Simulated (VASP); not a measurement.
# LaReN3 (Pm-3m) in VASP: a series of runs

Runs on LaReN3. Level: PBEsol. Tasks: single point, relaxation of cell and atoms.

Everything below comes from runs of VASP 6.6.1. Logs are shortened: lines on timing, memory, paths and dates and some standing lists are left out, and cuts for length are marked.

## 1. The cell of the first run

The structure is cubic, space group Pm-3m (No. 221). The conventional cell has a = 3.924 Å, b = 3.924 Å, c = 3.924 Å, α = 90.00°, β = 90.00°, γ = 90.00°. Within 3.7 Å of La (site symmetry m-3m) lie 12 N at 2.77 Å and 8 Re at 3.40 Å. Within 2.6 Å of N (site symmetry 4/mmm) lie 2 Re at 1.96 Å. Re (site symmetry m-3m) has 6 N at 1.96 Å within 2.6 Å.

## 2. Single point, PBEsol

Contents of INCAR:

```
PREC     = Accurate       # precision mode
ENCUT    = 520            # plane-wave cutoff, eV
EDIFF    = 1E-6           # SCF threshold, eV
ISMEAR   = 0              # smearing method
SIGMA    = 0.1            # smearing width, eV
LREAL    = False          # projectors in reciprocal space
LASPH    = True           # aspherical terms in the spheres
NELM     = 60             # most SCF steps
ALGO     = Normal         # electronic algorithm
ISIF     = 2              # what is computed and relaxed
LWAVE    = False          # write WAVECAR
LCHARG   = False          # write CHGCAR
GGA      = PS             # functional
NBANDS   = 24             # bands
```

Contents of KPOINTS:

```
regular mesh
0
Gamma
  6 6 6
```

Contents of POSCAR:

```
LaReN3
1.0
    3.9240523741      0.0000000000      0.0000000000
    0.0000000000      3.9240523741      0.0000000000
    0.0000000000      0.0000000000      3.9240523741
La N Re
1 3 1
Direct
    0.0000000000      0.0000000000      0.0000000000
    0.0000000000      0.5000000000      0.5000000000
    0.5000000000      0.0000000000      0.5000000000
    0.5000000000      0.5000000000      0.0000000000
    0.5000000000      0.5000000000      0.5000000000
```

Potentials or basis: VASP PAW PBE potentials, release 64 (La, N, Re).

The run is started by

```
cat potpaw_PBE.64/La/POTCAR potpaw_PBE.64/N/POTCAR potpaw_PBE.64/Re/POTCAR > POTCAR
mpirun -np 1 vasp_std > vasp.out
```

OUTCAR:

```text
PREC = Accurate
   ENCUT = 520
   EDIFF = 1E-6
   ISMEAR = 0
   LREAL = False
   LASPH = True
   NELM = 60
   ISIF = 2
   GGA = PS

 ion  position               nearest neighbor table
   1  0.000  0.000  0.000-   5 3.40   5 3.40   5 3.40   5 3.40   5 3.40   5 3.40   5 3.40   5 3.40

   2  0.000  0.500  0.500-   5 1.96   5 1.96
   3  0.500  0.000  0.500-   5 1.96   5 1.96
   4  0.500  0.500  0.000-   5 1.96   5 1.96
   5  0.500  0.500  0.500-   2 1.96   3 1.96   4 1.96   4 1.96   3 1.96   2 1.96   1 3.40   1 3.40
                             1 3.40   1 3.40   1 3.40   1 3.40   1 3.40   1 3.40

  LATTYP: Found a simple cubic cell.
 ALAT       =     3.9240523741

  Lattice vectors:

 A1 = (   3.9240523741,   0.0000000000,   0.0000000000)
 A2 = (   0.0000000000,   3.9240523741,   0.0000000000)
 A3 = (   0.0000000000,   0.0000000000,   3.9240523741)

Analysis of symmetry for initial positions (statically):
=====================================================================
 Subroutine PRICEL returns:
 Original cell was already a primitive cell.

 Routine SETGRP: Setting up the symmetry group for a
 simple cubic supercell.

 Subroutine GETGRP returns: Found 48 space group operations
 (whereof 48 operations were pure point group operations)
 out of a pool of 48 trial point group operations.

The static configuration has the point symmetry O_h .

Analysis of symmetry for dynamics (positions and initial velocities):
=====================================================================
 Subroutine PRICEL returns:
 Original cell was already a primitive cell.

 Routine SETGRP: Setting up the symmetry group for a
 simple cubic supercell.

 Subroutine GETGRP returns: Found 48 space group operations
 (whereof 48 operations were pure point group operations)
 out of a pool of 48 trial point group operations.

The dynamic configuration has the point symmetry O_h .

 Subroutine INISYM returns: Found 48 space group operations
 (whereof 48 operations are pure point group operations),
 and found     1 'primitive' translations

----------------------------------------------------------------------------------------

                                     Primitive cell

  volume of cell :      60.4233

  direct lattice vectors                    reciprocal lattice vectors
     3.924052374  0.000000000  0.000000000     0.254838597  0.000000000  0.000000000
     0.000000000  3.924052374  0.000000000     0.000000000  0.254838597  0.000000000
     0.000000000  0.000000000  3.924052374     0.000000000  0.000000000  0.254838597

  length of vectors
     3.924052374  3.924052374  3.924052374     0.254838597  0.254838597  0.254838597

  position of ions in fractional coordinates (direct lattice)
     0.000000000  0.000000000  0.000000000
     0.000000000  0.500000000  0.500000000
     0.500000000  0.000000000  0.500000000
     0.500000000  0.500000000  0.000000000
     0.500000000  0.500000000  0.500000000

  ion indices of the primitive-cell ions
   primitive index   ion index
                 1           1
                 2           2
                 3           3
                 4           4
                 5           5

----------------------------------------------------------------------------------------

 KPOINTS: regular mesh

Automatic generation of k-mesh.
 Grid dimensions read from file:
 generate k-points for:    6    6    6

 Generating k-lattice:

  Cartesian coordinates                     Fractional coordinates (reciprocal lattice)
     0.042473099  0.000000000  0.000000000     0.166666667  0.000000000  0.000000000
     0.000000000  0.042473099  0.000000000     0.000000000  0.166666667  0.000000000
     0.000000000  0.000000000  0.042473099     0.000000000  0.000000000  0.166666667

  Length of vectors
     0.042473099  0.042473099  0.042473099

  Shift w.r.t. Gamma in fractional coordinates (k-lattice)
     0.000000000  0.000000000  0.000000000

 Subroutine IBZKPT returns following result:
 ===========================================

 Found     20 irreducible k-points:

 Following reciprocal coordinates:
            Coordinates               Weight
  0.000000  0.000000  0.000000      1.000000
  0.166667  0.000000  0.000000      6.000000
  0.333333  0.000000  0.000000      6.000000
  0.500000  0.000000  0.000000      3.000000
  0.166667  0.166667  0.000000     12.000000
  0.333333  0.166667  0.000000     24.000000
[... 12 lines left out ...]
  0.500000  0.500000  0.333333      6.000000
  0.500000  0.500000  0.500000      1.000000
   k-points           NKPTS =     20   k-points in BZ     NKDIM =     20   number of bands    NBANDS=     24
   number of dos      NEDOS =    301   number of ions     NIONS =      5
   total plane-waves  NPLWV =  27000
   dimension x,y,z NGX =    30 NGY =   30 NGZ =   30
   dimension x,y,z NGXF=    60 NGYF=   60 NGZF=   60
   ions per type =               1   3   1
   NGX,Y,Z   is equivalent  to a cutoff of  12.71, 12.71, 12.71 a.u.
   NGXF,Y,Z  is equivalent  to a cutoff of  25.42, 25.42, 25.42 a.u.
 SYSTEM =  unknown system
   PREC   = accura    normal or accurate (medium, high low for compatibility)
   ISTART =      0    job   : 0-new  1-cont  2-samecut
   ICHARG =      2    charge: 1-file 2-atom 10-const
   ISPIN  =      1    spin polarized calculation?
   LNONCOLLINEAR =      F non collinear calculations
   LSORBIT =      F    spin-orbit coupling
   LASPH  =      T    aspherical Exc in radial PAW
   ENCUT  =  520.0 eV  38.22 Ry    6.18 a.u.   7.30  7.30  7.30*2*pi/ulx,y,z
   NELM   =     60;   NELMIN=  2; NELMDL= -5     # of ELM steps
   EDIFF  = 0.1E-05   stopping-criterion for ELM
   LREAL  =      F    real-space projection
   EDIFFG = 0.1E-04   stopping-criterion for IOM
   NSW    =      0    number of steps for IOM
   IBRION =     -1    ionic relax: 0-MD 1-quasi-New 2-CG
   NFREE  =      0    steps in history (QN), initial steepest desc. (CG)
   ISIF   =      2    stress and relaxation
   ISYM   =      2    0-nonsym 1-usesym 2-fastsym
   POTIM  = 0.5000    time-step for ionic-motion
   TEBEG  =    0.0;   TEEND  =   0.0 temperature during run
   PSTRESS=    0.0 pullay stress
   NELECT =      33.0000    total number of electrons
   NUPDOWN=      -1.0000    fix difference up-down
   EMIN   =  10.00;   EMAX   =-10.00  energy-range for DOS
   EFERMI =   0.00;   METHOD = LEGACY
   ISMEAR =     0;   SIGMA  =   0.10  broadening in eV -4-tet -1-fermi 0-gaus
   EFERMI_NEDOS =   21; number of points for ismear=-14 and -15
   IALGO  =     38    algorithm
   IMIX   =      4    mixing-type and parameters
     AMIX     =   0.40;   BMIX     =  1.00
     AMIX_MAG =   1.60;   BMIX_MAG =  1.00
  volume/ion in A,a.u.               =      12.08        81.55
  Fermi-wavevector in a.u.,A,eV,Ry     =   1.338170  2.528775 24.363945  1.790699
  Thomas-Fermi vector in A             =   2.466662
   LORBIT       =      0    0 simple, 1 ext, 2 COOP (PROOUT), +10 PAW based schemes
   GGA     = PS    functional components
   LHFCALC =     F    Hartree Fock is set to
   AEXX    =    0.0000 exact exchange contribution
   IVDW    =     0    specifies the selected vdW correction
   LEPSILON=     F    determine dielectric tensor
   LRPA    =     F    only Hartree local field effects (RPA)
 non-spin polarized calculation
 Gauss-broadening in eV      SIGMA  =   0.10
  energy-cutoff  :      520.00
  volume of cell :       60.42
 maximum number of plane-waves:      1647
 NGX is ok and might be reduce to    30
   NGX = 15   NGY = 15   NGZ = 15

 number of electron      32.9999996 magnetization

 Free energy of the ion-electron system (eV)
  ---------------------------------------------------
  ext. energy  EPLUGINS =         0.00000000
  ---------------------------------------------------
  free energy    TOTEN  =       -48.73532396 eV

  energy without entropy =      -48.72400230  energy(sigma->0) =      -48.72966313

 E-fermi :   9.0191     XC(G=0): -12.3617

 val. band max:        8.9958920398   @ k =   0.1667   0.0000   0.0000
 cond. band min:       9.0329377756   @ k =   0.1667   0.1667   0.1667
 fundamental gap:      0.0370457358
 Fermi energy:         9.0190795298

 k-point     1 :       0.0000    0.0000    0.0000
  band No.  band energies     occupation
      1     -22.8954      2.00000
      2      -7.1113      2.00000
      3      -6.5698      2.00000
      4      -6.5698      2.00000
      5      -6.5698      2.00000
      6      -5.5935      2.00000
[... 16 lines left out ...]
     23      12.4748      0.00000
     24      12.4748      0.00000

 k-point     2 :       0.1667    0.0000    0.0000
  band No.  band energies     occupation
      1     -22.8801      2.00000
      2      -7.7666      2.00000
      3      -6.5477      2.00000
      4      -6.5477      2.00000
      5      -6.0750      2.00000
      6      -5.5678      2.00000
[... 16 lines left out ...]
     23      12.4283      0.00000
     24      12.4287      0.00000

 k-point     3 :       0.3333    0.0000    0.0000
  band No.  band energies     occupation
      1     -22.8491      2.00000
      2      -8.4577      2.00000
      3      -6.5030      2.00000
      4      -6.5030      2.00000
      5      -5.5153      2.00000
      6      -5.2513      2.00000
[... 16 lines left out ...]
     23      12.3747      0.00000
     24      12.3747      0.00000

 k-point     4 :       0.5000    0.0000    0.0000
  band No.  band energies     occupation
      1     -22.8334      2.00000
      2      -8.7178      2.00000
      3      -6.4803      2.00000
      4      -6.4803      2.00000
      5      -5.4883      2.00000
      6      -4.6479      2.00000
[... 16 lines left out ...]
     23      12.3624      0.00000
     24      12.3687      0.00000

 k-point     5 :       0.1667    0.1667    0.0000
  band No.  band energies     occupation
      1     -22.8655      2.00000
      2      -7.8559      2.00000
      3      -7.0214      2.00000
      4      -6.5227      2.00000
      5      -5.6008      2.00000
      6      -5.2916      2.00000
[... 16 lines left out ...]
     23      12.3558      0.00000
     24      12.4041      0.00000

 k-point     6 :       0.3333    0.1667    0.0000
  band No.  band energies     occupation
      1     -22.8362      2.00000
      2      -8.2991      2.00000
      3      -6.9907      2.00000
      4      -6.4718      2.00000
      5      -5.4105      2.00000
      6      -4.8412      2.00000
[... 16 lines left out ...]
     23      12.2924      0.00000
     24      12.3686      0.00000
[... 271 lines left out ...]
 k-point    17 :       0.3333    0.3333    0.3333
  band No.  band energies     occupation
      1     -22.7733      2.00000
      2      -7.5753      2.00000
      3      -7.1431      2.00000
      4      -7.1431      2.00000
      5      -4.6410      2.00000
      6      -4.6410      2.00000
[... 16 lines left out ...]
     23      12.3971      0.00000
     24      12.3992      0.00000

 k-point    18 :       0.5000    0.3333    0.3333
  band No.  band energies     occupation
      1     -22.7609      2.00000
      2      -7.5289      2.00000
      3      -7.2050      2.00000
      4      -6.9872      2.00000
      5      -4.8920      2.00000
      6      -4.7131      2.00000
[... 16 lines left out ...]
     23      12.4140      0.00000
     24      12.4241      0.00000

 k-point    19 :       0.5000    0.5000    0.3333
  band No.  band energies     occupation
      1     -22.7486      2.00000
      2      -7.3010      2.00000
      3      -7.3010      2.00000
      4      -6.9608      2.00000
      5      -5.1342      2.00000
      6      -4.3135      2.00000
[... 16 lines left out ...]
     23      12.5411      0.00000
     24      12.5438      0.00000

 k-point    20 :       0.5000    0.5000    0.5000
  band No.  band energies     occupation
      1     -22.7365      2.00000
      2      -7.1433      2.00000
      3      -7.1433      2.00000
      4      -7.1433      2.00000
      5      -4.6142      2.00000
      6      -4.6142      2.00000
[... 16 lines left out ...]
     23      12.7362      0.00000
     24      12.7363      0.00000

------------------------ aborting loop because EDIFF is reached ----------------------------------------

  FORCE on cell =-STRESS in cart. coord.  units (eV):
  Direction    XX          YY          ZZ          XY          YZ          ZX
  --------------------------------------------------------------------------------------
  -------------------------------------------------------------------------------------
  Total        0.8193900      0.8193900      0.8193900     -0.0000000     -0.0000000      0.0000000
  in kB       21.7268556     21.7268556     21.7268556     -0.0000000     -0.0000000      0.0000000
  external PRESSURE =      21.7268556 kB  Pullay stress =       0.0000000 kB

 VOLUME and BASIS-vectors are now :
 -----------------------------------------------------------------------------
  energy-cutoff  :      520.00
  volume of cell :       60.42
      direct lattice vectors                 reciprocal lattice vectors
     3.924052374  0.000000000  0.000000000     0.254838597  0.000000000  0.000000000
     0.000000000  3.924052374  0.000000000     0.000000000  0.254838597  0.000000000
     0.000000000  0.000000000  3.924052374     0.000000000  0.000000000  0.254838597

 POSITION                                       TOTAL-FORCE (eV/Angst)
 -----------------------------------------------------------------------------------
      0.00000      0.00000      0.00000         0.000000      0.000000      0.000000
      0.00000      1.96203      1.96203         0.000000      0.000000      0.000000
      1.96203      0.00000      1.96203         0.000000      0.000000      0.000000
      1.96203      1.96203      0.00000         0.000000      0.000000      0.000000
      1.96203      1.96203      1.96203         0.000000      0.000000      0.000000
 -----------------------------------------------------------------------------------
    total drift:                                0.000000      0.000000     -0.000000

  FREE ENERGIE OF THE ION-ELECTRON SYSTEM (eV)
  ---------------------------------------------------
  free  energy   TOTEN  =       -48.7353239582 eV

  energy  without entropy=      -48.7240023044  energy(sigma->0) =      -48.72966313
```

Wall time 99 s (1 thread of Intel Xeon 8259CL, shared host); peak memory 0.2 GiB.

What came out:

* Free energy: -48.7353 eV
* Pressure: 2.2 GPa
* Band gap on the k mesh: zero (an odd number of electrons rules out a gap without spin polarisation)

Levels at points of the mesh, in eV from the Fermi level:
```tsv
k point	band 14	band 15	band 16	band 17	band 18	band 19
(0.00, 0.00, 0.00)	-2.12	-2.12	-2.12	-0.42	-0.42	-0.42
(0.50, 0.00, 0.00)	-3.10	-2.21	-1.13	-1.13	2.02	2.02
(0.50, 0.50, 0.00)	-2.03	-2.03	-0.35	1.84	2.08	2.08
(0.50, 0.50, 0.50)	-0.30	-0.30	-0.30	2.67	2.67	2.67
```

Caveat: the PAW data sets were made with another functional, which shifts forces and pressure a little; spin-orbit coupling is left out, which moves the levels of the heavy elements.

## 3. Single point, PBEsol

Contents of INCAR:

```
SYSTEM = LaReN3
PREC = Accurate ; ENCUT = 520
EDIFF = 1E-7 ; ISMEAR = 0
SIGMA = 0.05 ; LREAL = .False.
LASPH = .True. ; NELM = 100
ALGO = Normal ; ISIF = 2
LWAVE = .False. ; LCHARG = .False.
GGA = PS ; NBANDS = 24
```

Contents of KPOINTS:

```
regular mesh
0
Gamma
  8 8 8
  0 0 0
```

POSCAR: that of step 2 with these lines changed.

```diff
@@ -2,5 +2,5 @@
 1.0
-    3.9240523741      0.0000000000      0.0000000000
-    0.0000000000      3.9240523741      0.0000000000
-    0.0000000000      0.0000000000      3.9240523741
+    3.9221155980      0.0000000000      0.0000000000
+    0.0000000000      3.9221155980      0.0000000000
+    0.0000000000      0.0000000000      3.9221155980
 La N Re
```

Potentials or basis: VASP PAW PBE potentials, release 64 (La, N, Re).

The run is started by

```
cat potpaw_PBE.64/La/POTCAR potpaw_PBE.64/N/POTCAR potpaw_PBE.64/Re/POTCAR > POTCAR
mpirun -np 1 vasp_std > vasp.out
```

OUTCAR:

```text
SYSTEM = LaReN3
   PREC = Accurate
   ENCUT = 520
   EDIFF = 1E-7
   ISMEAR = 0
   LREAL = .False.
   LASPH = .True.
   NELM = 100
   ISIF = 2
   GGA = PS

 ion  position               nearest neighbor table
   1  0.000  0.000  0.000-   5 3.40   5 3.40   5 3.40   5 3.40   5 3.40   5 3.40   5 3.40   5 3.40

   2  0.000  0.500  0.500-   5 1.96   5 1.96
   3  0.500  0.000  0.500-   5 1.96   5 1.96
   4  0.500  0.500  0.000-   5 1.96   5 1.96
   5  0.500  0.500  0.500-   2 1.96   3 1.96   4 1.96   4 1.96   3 1.96   2 1.96   1 3.40   1 3.40
                             1 3.40   1 3.40   1 3.40   1 3.40   1 3.40   1 3.40
[... 853 lines left out ...]
  -------------------------------------------------------------------------------------
  Total        0.9687902      0.9687902      0.9687902     -0.0000000     -0.0000000     -0.0000000
  in kB       25.7264067     25.7264067     25.7264067     -0.0000000     -0.0000000     -0.0000000
  external PRESSURE =      25.7264067 kB  Pullay stress =       0.0000000 kB

 VOLUME and BASIS-vectors are now :
 -----------------------------------------------------------------------------
  energy-cutoff  :      520.00
  volume of cell :       60.33
      direct lattice vectors                 reciprocal lattice vectors
     3.922115598  0.000000000  0.000000000     0.254964438  0.000000000  0.000000000
     0.000000000  3.922115598  0.000000000     0.000000000  0.254964438  0.000000000
     0.000000000  0.000000000  3.922115598     0.000000000  0.000000000  0.254964438

 POSITION                                       TOTAL-FORCE (eV/Angst)
 -----------------------------------------------------------------------------------
      0.00000      0.00000      0.00000         0.000000      0.000000      0.000000
      0.00000      1.96106      1.96106         0.000000      0.000000      0.000000
      1.96106      0.00000      1.96106         0.000000      0.000000      0.000000
      1.96106      1.96106      0.00000         0.000000      0.000000      0.000000
      1.96106      1.96106      1.96106         0.000000      0.000000      0.000000
 -----------------------------------------------------------------------------------
    total drift:                                0.000000      0.000000     -0.000000

  FREE ENERGIE OF THE ION-ELECTRON SYSTEM (eV)
  ---------------------------------------------------
  free  energy   TOTEN  =       -48.7752319205 eV

  energy  without entropy=      -48.7712444021  energy(sigma->0) =      -48.77323816
```

Run time: 2.7 min. Hardware: 1 thread of Intel Xeon 8259CL, shared host; peak memory 0.22 GiB.

What came out:

```yaml
Free_energy: -48.7752 eV
Pressure: 2.6 GPa
Band_gap_on_the_k_mesh: zero (an odd number of electrons rules out a gap without spin polarisation)
```

Levels at points of the mesh, in eV from the Fermi level:
```tsv
k point	band 13	band 14	band 15	band 16	band 17	band 18	band 19	band 20
(0.00, 0.00, 0.00)	-2.85	-2.57	-2.57	-2.57	-0.87	-0.87	-0.87	0.93
(0.50, 0.00, 0.00)	-4.14	-3.55	-2.66	-1.57	-1.57	1.58	1.58	2.29
(0.50, 0.50, 0.00)	-2.95	-2.48	-2.48	-0.79	1.40	1.64	1.64	2.48
(0.50, 0.50, 0.50)	-6.16	-0.74	-0.74	-0.74	2.23	2.23	2.23	2.89
```

Caveat: the PAW data sets were made with another functional, which shifts forces and pressure a little; spin-orbit coupling is left out, which moves the levels of the heavy elements.

[end of part 1 of 2]

The gap in the log of VASP goes by the Fermi energy; the results here count the filled bands.